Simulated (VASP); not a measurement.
# ZrTiS4 (P-3m1) in VASP: further runs, part 2 of 2

VASP 6.6.1. The steps go on from the part before.

## 5. Single point, PBEsol

This run uses another cell than the first one, of 23.83 Å³/atom, 1.082 times its volume.

The input, INCAR:

```
  ALGO = Normal
  EDIFF = 1E-6
  ENCUT = 520
  GGA = PS
  ISIF = 2
  ISMEAR = 0
  LASPH = T
  LCHARG = F
  LREAL = F
  LWAVE = F
  NBANDS = 33
  NELM = 60
  PREC = Accurate
  SIGMA = 0.01
```

The input, KPOINTS:

```
k-points
0
Gamma
  6 6 2
```

The input, POSCAR:

```
ZrTiS4
1.0
    3.6329241615      0.0000000000      0.0000000000
   -1.8164620807      3.1462048078      0.0000000000
    0.0000000000      0.0000000000     12.5105764241
Zr Ti S
1 1 4
Direct
    0.0000000000      0.0000000000      0.5000000000
    0.0000000000      0.0000000000      0.0000000000
    0.6666666667      0.3333333333      0.8897570000
    0.6666666667      0.3333333333      0.3766410000
    0.3333333333      0.6666666667      0.6233590000
    0.3333333333      0.6666666667      0.1102430000
```

Potentials or basis: VASP PAW PBE potentials, release 64 (Zr_sv, Ti_sv, S).

Launch:

```
$ cat potpaw_PBE.64/Zr_sv/POTCAR potpaw_PBE.64/Ti_sv/POTCAR potpaw_PBE.64/S/POTCAR > POTCAR
$ mpirun -np 1 vasp_std > vasp.out
```

OUTCAR:

```text
EDIFF = 1E-6
   ENCUT = 520
   GGA = PS
   ISIF = 2
   ISMEAR = 0
   LASPH = T
   LREAL = F
   NELM = 60
   PREC = Accurate

 ion  position               nearest neighbor table
   1  0.000  0.000  0.500-   4 2.60   5 2.60   4 2.60   5 2.60   4 2.60   5 2.60
   2  0.000  0.000  0.000-   3 2.51   6 2.51   3 2.51   6 2.51   3 2.51   6 2.51
   3  0.667  0.333  0.890-   2 2.51   2 2.51   2 2.51
   4  0.667  0.333  0.377-   1 2.60   1 2.60   1 2.60
   5  0.333  0.667  0.623-   1 2.60   1 2.60   1 2.60
   6  0.333  0.667  0.110-   2 2.51   2 2.51   2 2.51

  LATTYP: Found a hexagonal cell.
 ALAT       =     3.6329241615
 C/A-ratio  =     3.4436657271

  Lattice vectors:

 A1 = (   3.6329241615,   0.0000000000,   0.0000000000)
 A2 = (  -1.8164620807,   3.1462048078,   0.0000000000)
 A3 = (   0.0000000000,   0.0000000000,  12.5105764241)

Analysis of symmetry for initial positions (statically):
=====================================================================
 Subroutine PRICEL returns:
 Original cell was already a primitive cell.

 Routine SETGRP: Setting up the symmetry group for a
 hexagonal supercell.

 Subroutine GETGRP returns: Found 12 space group operations
 (whereof 12 operations were pure point group operations)
 out of a pool of 24 trial point group operations.

The static configuration has the point symmetry D_3d.

Analysis of symmetry for dynamics (positions and initial velocities):
=====================================================================
 Subroutine PRICEL returns:
 Original cell was already a primitive cell.

 Routine SETGRP: Setting up the symmetry group for a
 hexagonal supercell.

 Subroutine GETGRP returns: Found 12 space group operations
 (whereof 12 operations were pure point group operations)
 out of a pool of 24 trial point group operations.

The dynamic configuration has the point symmetry D_3d.

 Subroutine INISYM returns: Found 12 space group operations
 (whereof 12 operations are pure point group operations),
 and found     1 'primitive' translations

----------------------------------------------------------------------------------------

                                     Primitive cell

  volume of cell :     142.9949

  direct lattice vectors                    reciprocal lattice vectors
     3.632924162  0.000000000  0.000000000     0.275260357  0.158921631  0.000000000
    -1.816462081  3.146204808  0.000000000     0.000000000  0.317843262  0.000000000
     0.000000000  0.000000000 12.510576424     0.000000000  0.000000000  0.079932368

  length of vectors
     3.632924162  3.632924329 12.510576424     0.317843277  0.317843262  0.079932368

  position of ions in fractional coordinates (direct lattice)
     0.000000000  0.000000000  0.500000000
     0.000000000  0.000000000  0.000000000
     0.666666667  0.333333333  0.889757000
     0.666666667  0.333333333  0.376641000
     0.333333333  0.666666667  0.623359000
     0.333333333  0.666666667  0.110243000

  ion indices of the primitive-cell ions
[... 36 lines left out ...]
  0.000000  0.000000  0.000000      1.000000
  0.166667  0.000000  0.000000      6.000000
  0.333333  0.000000  0.000000      6.000000
  0.500000  0.000000  0.000000      3.000000
  0.166667  0.166667  0.000000      6.000000
  0.333333  0.166667  0.000000     12.000000
  0.333333  0.333333  0.000000      2.000000
  0.000000  0.000000  0.500000      1.000000
  0.166667  0.000000  0.500000      6.000000
  0.333333  0.000000  0.500000      6.000000
  0.500000  0.000000  0.500000      3.000000
  0.166667  0.166667  0.500000      6.000000
  0.333333  0.166667  0.500000     12.000000
  0.333333  0.333333  0.500000      2.000000
   k-points           NKPTS =     14   k-points in BZ     NKDIM =     14   number of bands    NBANDS=     33
   number of dos      NEDOS =    301   number of ions     NIONS =      6
   total plane-waves  NPLWV =  75264
   dimension x,y,z NGX =    28 NGY =   28 NGZ =   96
   dimension x,y,z NGXF=    56 NGYF=   56 NGZF=  192
   ions per type =               1   1   4
   NGX,Y,Z   is equivalent  to a cutoff of  12.81, 12.81, 12.76 a.u.
   NGXF,Y,Z  is equivalent  to a cutoff of  25.63, 25.63, 25.51 a.u.
 SYSTEM =  unknown system
   PREC   = accura    normal or accurate (medium, high low for compatibility)
   ISTART =      0    job   : 0-new  1-cont  2-samecut
   ICHARG =      2    charge: 1-file 2-atom 10-const
   ISPIN  =      1    spin polarized calculation?
   LNONCOLLINEAR =      F non collinear calculations
   LSORBIT =      F    spin-orbit coupling
   LASPH  =      T    aspherical Exc in radial PAW
   ENCUT  =  520.0 eV  38.22 Ry    6.18 a.u.   6.75  6.75 23.26*2*pi/ulx,y,z
   NELM   =     60;   NELMIN=  2; NELMDL= -5     # of ELM steps
   EDIFF  = 0.1E-05   stopping-criterion for ELM
   LREAL  =      F    real-space projection
   EDIFFG = 0.1E-04   stopping-criterion for IOM
   NSW    =      0    number of steps for IOM
   IBRION =     -1    ionic relax: 0-MD 1-quasi-New 2-CG
   NFREE  =      0    steps in history (QN), initial steepest desc. (CG)
   ISIF   =      2    stress and relaxation
   ISYM   =      2    0-nonsym 1-usesym 2-fastsym
   POTIM  = 0.5000    time-step for ionic-motion
   TEBEG  =    0.0;   TEEND  =   0.0 temperature during run
   PSTRESS=    0.0 pullay stress
   NELECT =      48.0000    total number of electrons
   NUPDOWN=      -1.0000    fix difference up-down
   EMIN   =  10.00;   EMAX   =-10.00  energy-range for DOS
   EFERMI =   0.00;   METHOD = LEGACY
   ISMEAR =     0;   SIGMA  =   0.01  broadening in eV -4-tet -1-fermi 0-gaus
   EFERMI_NEDOS =   21; number of points for ismear=-14 and -15
   IALGO  =     38    algorithm
   IMIX   =      4    mixing-type and parameters
     AMIX     =   0.40;   BMIX     =  1.00
     AMIX_MAG =   1.60;   BMIX_MAG =  1.00
  volume/ion in A,a.u.               =      23.83       160.83
  Fermi-wavevector in a.u.,A,eV,Ry     =   1.137754  2.150043 17.612526  1.294484
  Thomas-Fermi vector in A             =   2.274459
   LORBIT       =      0    0 simple, 1 ext, 2 COOP (PROOUT), +10 PAW based schemes
   GGA     = PS    functional components
   LHFCALC =     F    Hartree Fock is set to
   AEXX    =    0.0000 exact exchange contribution
   IVDW    =     0    specifies the selected vdW correction
   LEPSILON=     F    determine dielectric tensor
   LRPA    =     F    only Hartree local field effects (RPA)
 non-spin polarized calculation
 Gauss-broadening in eV      SIGMA  =   0.01
  energy-cutoff  :      520.00
  volume of cell :      142.99
 maximum number of plane-waves:      3864
 NGX is ok and might be reduce to    28
   NGX = 13   NGY = 13   NGZ = 47

 number of electron      48.0000002 magnetization

 Free energy of the ion-electron system (eV)
  ---------------------------------------------------
  ext. energy  EPLUGINS =         0.00000000
  ---------------------------------------------------
  free energy    TOTEN  =       -43.13617636 eV

  energy without entropy =      -43.13617636  energy(sigma->0) =      -43.13617636

 E-fermi :   3.5942     XC(G=0):  -9.3150

 val. band max:        3.5153167379   @ k =   0.0000   0.0000   0.0000
 cond. band min:       3.9398848600   @ k =   0.5000   0.0000   0.0000
 fundamental gap:      0.4245681221
 Fermi energy:         3.5942175645

 k-point     1 :       0.0000    0.0000    0.0000
  band No.  band energies     occupation
      1     -54.0532      2.00000
      2     -45.5003      2.00000
      3     -30.3631      2.00000
      4     -30.3090      2.00000
      5     -30.3090      2.00000
      6     -23.5670      2.00000
[... 493 lines left out ...]
     32       6.6290      0.00000
     33       8.5433      0.00000

------------------------ aborting loop because EDIFF is reached ----------------------------------------

  FORCE on cell =-STRESS in cart. coord.  units (eV):
  Direction    XX          YY          ZZ          XY          YZ          ZX
  --------------------------------------------------------------------------------------
  -------------------------------------------------------------------------------------
  Total       -6.8106373     -6.8106381     -5.6834917     -0.0000000      0.0000000     -0.0000000
  in kB      -76.3093386    -76.3093480    -63.6803101     -0.0000000      0.0000000     -0.0000000
  external PRESSURE =     -72.0996656 kB  Pullay stress =       0.0000000 kB

 VOLUME and BASIS-vectors are now :
 -----------------------------------------------------------------------------
  energy-cutoff  :      520.00
  volume of cell :      142.99
      direct lattice vectors                 reciprocal lattice vectors
     3.632924162  0.000000000  0.000000000     0.275260357  0.158921631  0.000000000
    -1.816462081  3.146204808  0.000000000     0.000000000  0.317843262  0.000000000
     0.000000000  0.000000000 12.510576424     0.000000000  0.000000000  0.079932368

 POSITION                                       TOTAL-FORCE (eV/Angst)
 -----------------------------------------------------------------------------------
      0.00000      0.00000      6.25529        -0.000000     -0.000000      0.000000
      0.00000      0.00000      0.00000        -0.000000     -0.000000      0.000000
      1.81646      1.04873     11.13137         0.000000      0.000000      0.732796
      1.81646      1.04873      4.71200         0.000000      0.000000      0.979916
     -0.00000      2.09747      7.79858        -0.000000     -0.000000     -0.979916
     -0.00000      2.09747      1.37920        -0.000000     -0.000000     -0.732796
 -----------------------------------------------------------------------------------
    total drift:                                0.000000      0.000000      0.000000

  FREE ENERGIE OF THE ION-ELECTRON SYSTEM (eV)
  ---------------------------------------------------
  free  energy   TOTEN  =       -43.1361763571 eV

  energy  without entropy=      -43.1361763571  energy(sigma->0) =      -43.13617636
```

OSZICAR:

```text
N       E                     dE             d eps       ncg     rms          rms(c)
DAV:   1     0.448470375319E+03    0.44847E+03   -0.22136E+04   924   0.138E+03
DAV:   2    -0.259274759084E+01   -0.45106E+03   -0.43292E+03  1094   0.365E+02
DAV:   3    -0.468355798559E+02   -0.44243E+02   -0.42806E+02  1438   0.107E+02
DAV:   4    -0.496522532703E+02   -0.28167E+01   -0.28091E+01  1471   0.229E+01
DAV:   5    -0.497963854612E+02   -0.14413E+00   -0.14411E+00  1440   0.382E+00    0.202E+01
DAV:   6    -0.444756135323E+02    0.53208E+01   -0.21848E+01  1261   0.350E+01    0.149E+01
DAV:   7    -0.444836500330E+02   -0.80365E-02   -0.21320E+01  1255   0.311E+01    0.930E+00
DAV:   8    -0.431893720305E+02    0.12943E+01   -0.14735E+00  1102   0.109E+01    0.289E+00
DAV:   9    -0.431585351039E+02    0.30837E-01   -0.44282E-01  1496   0.430E+00    0.204E+00
DAV:  10    -0.431380589123E+02    0.20476E-01   -0.59940E-02  1107   0.183E+00    0.632E-01
DAV:  11    -0.431361125104E+02    0.19464E-02   -0.11894E-02  1304   0.690E-01    0.270E-01
DAV:  12    -0.431361782102E+02   -0.65700E-04   -0.73495E-04  1123   0.173E-01    0.141E-01
DAV:  13    -0.431362127222E+02   -0.34512E-04   -0.39693E-04  1088   0.142E-01    0.630E-02
DAV:  14    -0.431361808672E+02    0.31855E-04   -0.66905E-05  1230   0.663E-02    0.299E-02
DAV:  15    -0.431361758643E+02    0.50028E-05   -0.24698E-05  1374   0.383E-02    0.941E-03
DAV:  16    -0.431361763571E+02   -0.49276E-06   -0.73570E-06  1150   0.200E-02
   1 F= -.43136176E+02 E0= -.43136176E+02  d E =-.144134E-30
```

stdout:

```text
POSCAR found type information on POSCAR ZrTiS
 POSCAR found :  3 types and       6 ions
 scaLAPACK will be used
 -----------------------------------------------------------------------------
|                                                                             |
|                                                                             |
|     You enforced a specific xc type in the INCAR file but a different       |
|     I HOPE YOU KNOW WHAT YOU ARE DOING!                                     |
|                                                                             |
 -----------------------------------------------------------------------------

 LDA part: xc-table for (Slater+PW92), standard interpolation
 POSCAR, INCAR and KPOINTS ok, starting setup
 FFT: planning ... GRIDC
 FFT: planning ... GRID_SOFT
 FFT: planning ... GRID
 WAVECAR not read
 entering main loop
```

Wall time 2.6 min (1 thread of AMD EPYC 7R13, shared host); peak memory 0.25 GiB.

What came out:

```
Free energy            : -43.1362 eV
Pressure               : -7.2 GPa
Largest force          : 0.980 eV/Å
Band gap on the k mesh : 0.42 eV, indirect (least direct gap 0.52 eV)
```

Forces on the atoms (eV/Å):
```
Zr   0.000  0.000  0.000
Ti   0.000  0.000  0.000
S    0.000  0.000  0.733
S    0.000  0.000  0.980
S    0.000  0.000 -0.980
S    0.000  0.000 -0.733
```

Levels at points of the mesh, in eV from the valence-band top:
| k point | band 20 | band 21 | band 22 | band 23 | band 24 | band 25 | band 26 | band 27 | band 28 | band 29 |
| --- | --- | --- | --- | --- | --- | --- | --- | --- | --- | --- |
| (0.00, 0.00, 0.00) | -0.16 | -0.08 | -0.08 | 0.00 | 0.00 | 0.52 | 0.52 | 1.28 | 1.51 | 1.51 |
| (0.50, 0.00, 0.00) | -2.13 | -1.75 | -1.35 | -1.04 | -0.94 | 0.42 | 0.69 | 1.26 | 1.47 | 3.30 |
| (0.00, 0.00, 0.50) | -0.68 | -0.07 | -0.07 | -0.02 | -0.02 | 0.52 | 0.52 | 1.35 | 1.51 | 1.51 |
| (0.50, 0.00, 0.50) | -2.13 | -1.40 | -1.35 | -1.34 | -0.96 | 0.46 | 0.69 | 1.26 | 1.47 | 3.30 |

Caveat: the PAW data sets were made with another functional, which shifts forces and pressure a little; this functional lacks dispersion, which binds the layers, so the pressure and a relaxed spacing across them are unreliable.

## 6. Single point, PBEsol

This run uses another cell than the first one, of 24.44 Å³/atom, 1.110 times its volume.

The input, INCAR:

```
PREC = Accurate ; ENCUT = 520
EDIFF = 1E-6 ; ISMEAR = 0
SIGMA = 0.01 ; LREAL = F
LASPH = T ; NELM = 80
ALGO = Normal ; ISIF = 2
LWAVE = F ; LCHARG = F
GGA = PS ; NBANDS = 33
```

The input, KPOINTS:

```
Automatic mesh
0
Gamma
  6 6 2
```

Changes to POSCAR since step 5:

```diff
@@ -2,5 +2,5 @@
 1.0
-    3.6329241615      0.0000000000      0.0000000000
-   -1.8164620807      3.1462048078      0.0000000000
-    0.0000000000      0.0000000000     12.5105764241
+    3.6633266139      0.0000000000      0.0000000000
+   -1.8316633070      3.1725341056      0.0000000000
+    0.0000000000      0.0000000000     12.6152723077
 Zr Ti S
```

Potentials or basis: VASP PAW PBE potentials, release 64 (Zr_sv, Ti_sv, S).

Launch:

```
$ cat potpaw_PBE.64/Zr_sv/POTCAR potpaw_PBE.64/Ti_sv/POTCAR potpaw_PBE.64/S/POTCAR > POTCAR
$ mpirun -np 1 vasp_std > vasp.out
```

Wall time 2.4 min (1 thread of AMD EPYC 7R13, shared host); peak memory 0.26 GiB.

Results (log left out):

| Item | Value |
| --- | --- |
| Free energy | -42.9570 eV |
| Pressure | -8.7 GPa |
| Largest force | 1.227 eV/Å |
| Band gap on the k mesh | 0.44 eV, indirect (least direct gap 0.53 eV) |

Forces in eV/Å, atoms in the order of the input:
```
Zr   0.000  0.000  0.000
Ti   0.000  0.000  0.000
S    0.000  0.000  0.937
S    0.000  0.000  1.227
S    0.000  0.000 -1.227
S    0.000  0.000 -0.937
```

Stress tensor (GPa, compression positive):
```
-9.19  0.00  0.00
 0.00 -9.19  0.00
 0.00  0.00 -7.71
```

Levels at points of the mesh, in eV from the valence-band top:
```tsv
k point	band 21	band 22	band 23	band 24	band 25	band 26	band 27	band 28
(0.00, 0.00, 0.00)	-0.08	-0.08	0.00	0.00	0.53	0.53	1.25	1.51
(0.50, 0.00, 0.00)	-1.69	-1.31	-1.01	-0.92	0.44	0.71	1.24	1.43
(0.00, 0.00, 0.50)	-0.06	-0.06	-0.02	-0.02	0.53	0.53	1.31	1.51
(0.50, 0.00, 0.50)	-1.36	-1.30	-1.30	-0.93	0.47	0.71	1.24	1.43
```

Caveat: the PAW data sets were made with another functional, which shifts forces and pressure a little; this functional lacks dispersion, which binds the layers, so the pressure and a relaxed spacing across them are unreliable. A k mesh can miss the band edges.

## 7. Overview

| cell | gap on the mesh (eV) | pressure (GPa) | largest force (eV/Å) |
| --- | --- | --- | --- |
| a = 3.539, b = 3.539, c = 12.185 Å, angles 90.0, 90.0, 120.0°, 6 atoms | 0.35 | -1.2 | 0.07 |
| a = 3.571, b = 3.571, c = 12.296 Å, angles 90.0, 90.0, 120.0°, 6 atoms | 0.38 | -3.5 | 0.41 |
| a = 3.602, b = 3.602, c = 12.404 Å, angles 90.0, 90.0, 120.0°, 6 atoms | 0.40 | -5.5 | 0.71 |
| a = 3.633, b = 3.633, c = 12.511 Å, angles 90.0, 90.0, 120.0°, 6 atoms | 0.42 | -7.2 | 0.98 |
| a = 3.663, b = 3.663, c = 12.615 Å, angles 90.0, 90.0, 120.0°, 6 atoms | 0.44 | -8.7 | 1.23 |

Alike in all rows: task single point; level PBEsol; potentials or basis VASP PAW PBE potentials, release 64 (Zr_sv, Ti_sv, S); no spin polarisation; k mesh 6 × 6 × 2; cutoff (eV) 520; smearing gaussian 0.01 eV.

Caveats: the PAW data sets were made with another functional, which shifts forces and pressure a little; this functional lacks dispersion, which binds the layers, so the pressure and a relaxed spacing across them are unreliable.

Absolute energies hang on the potentials; compare differences alone.
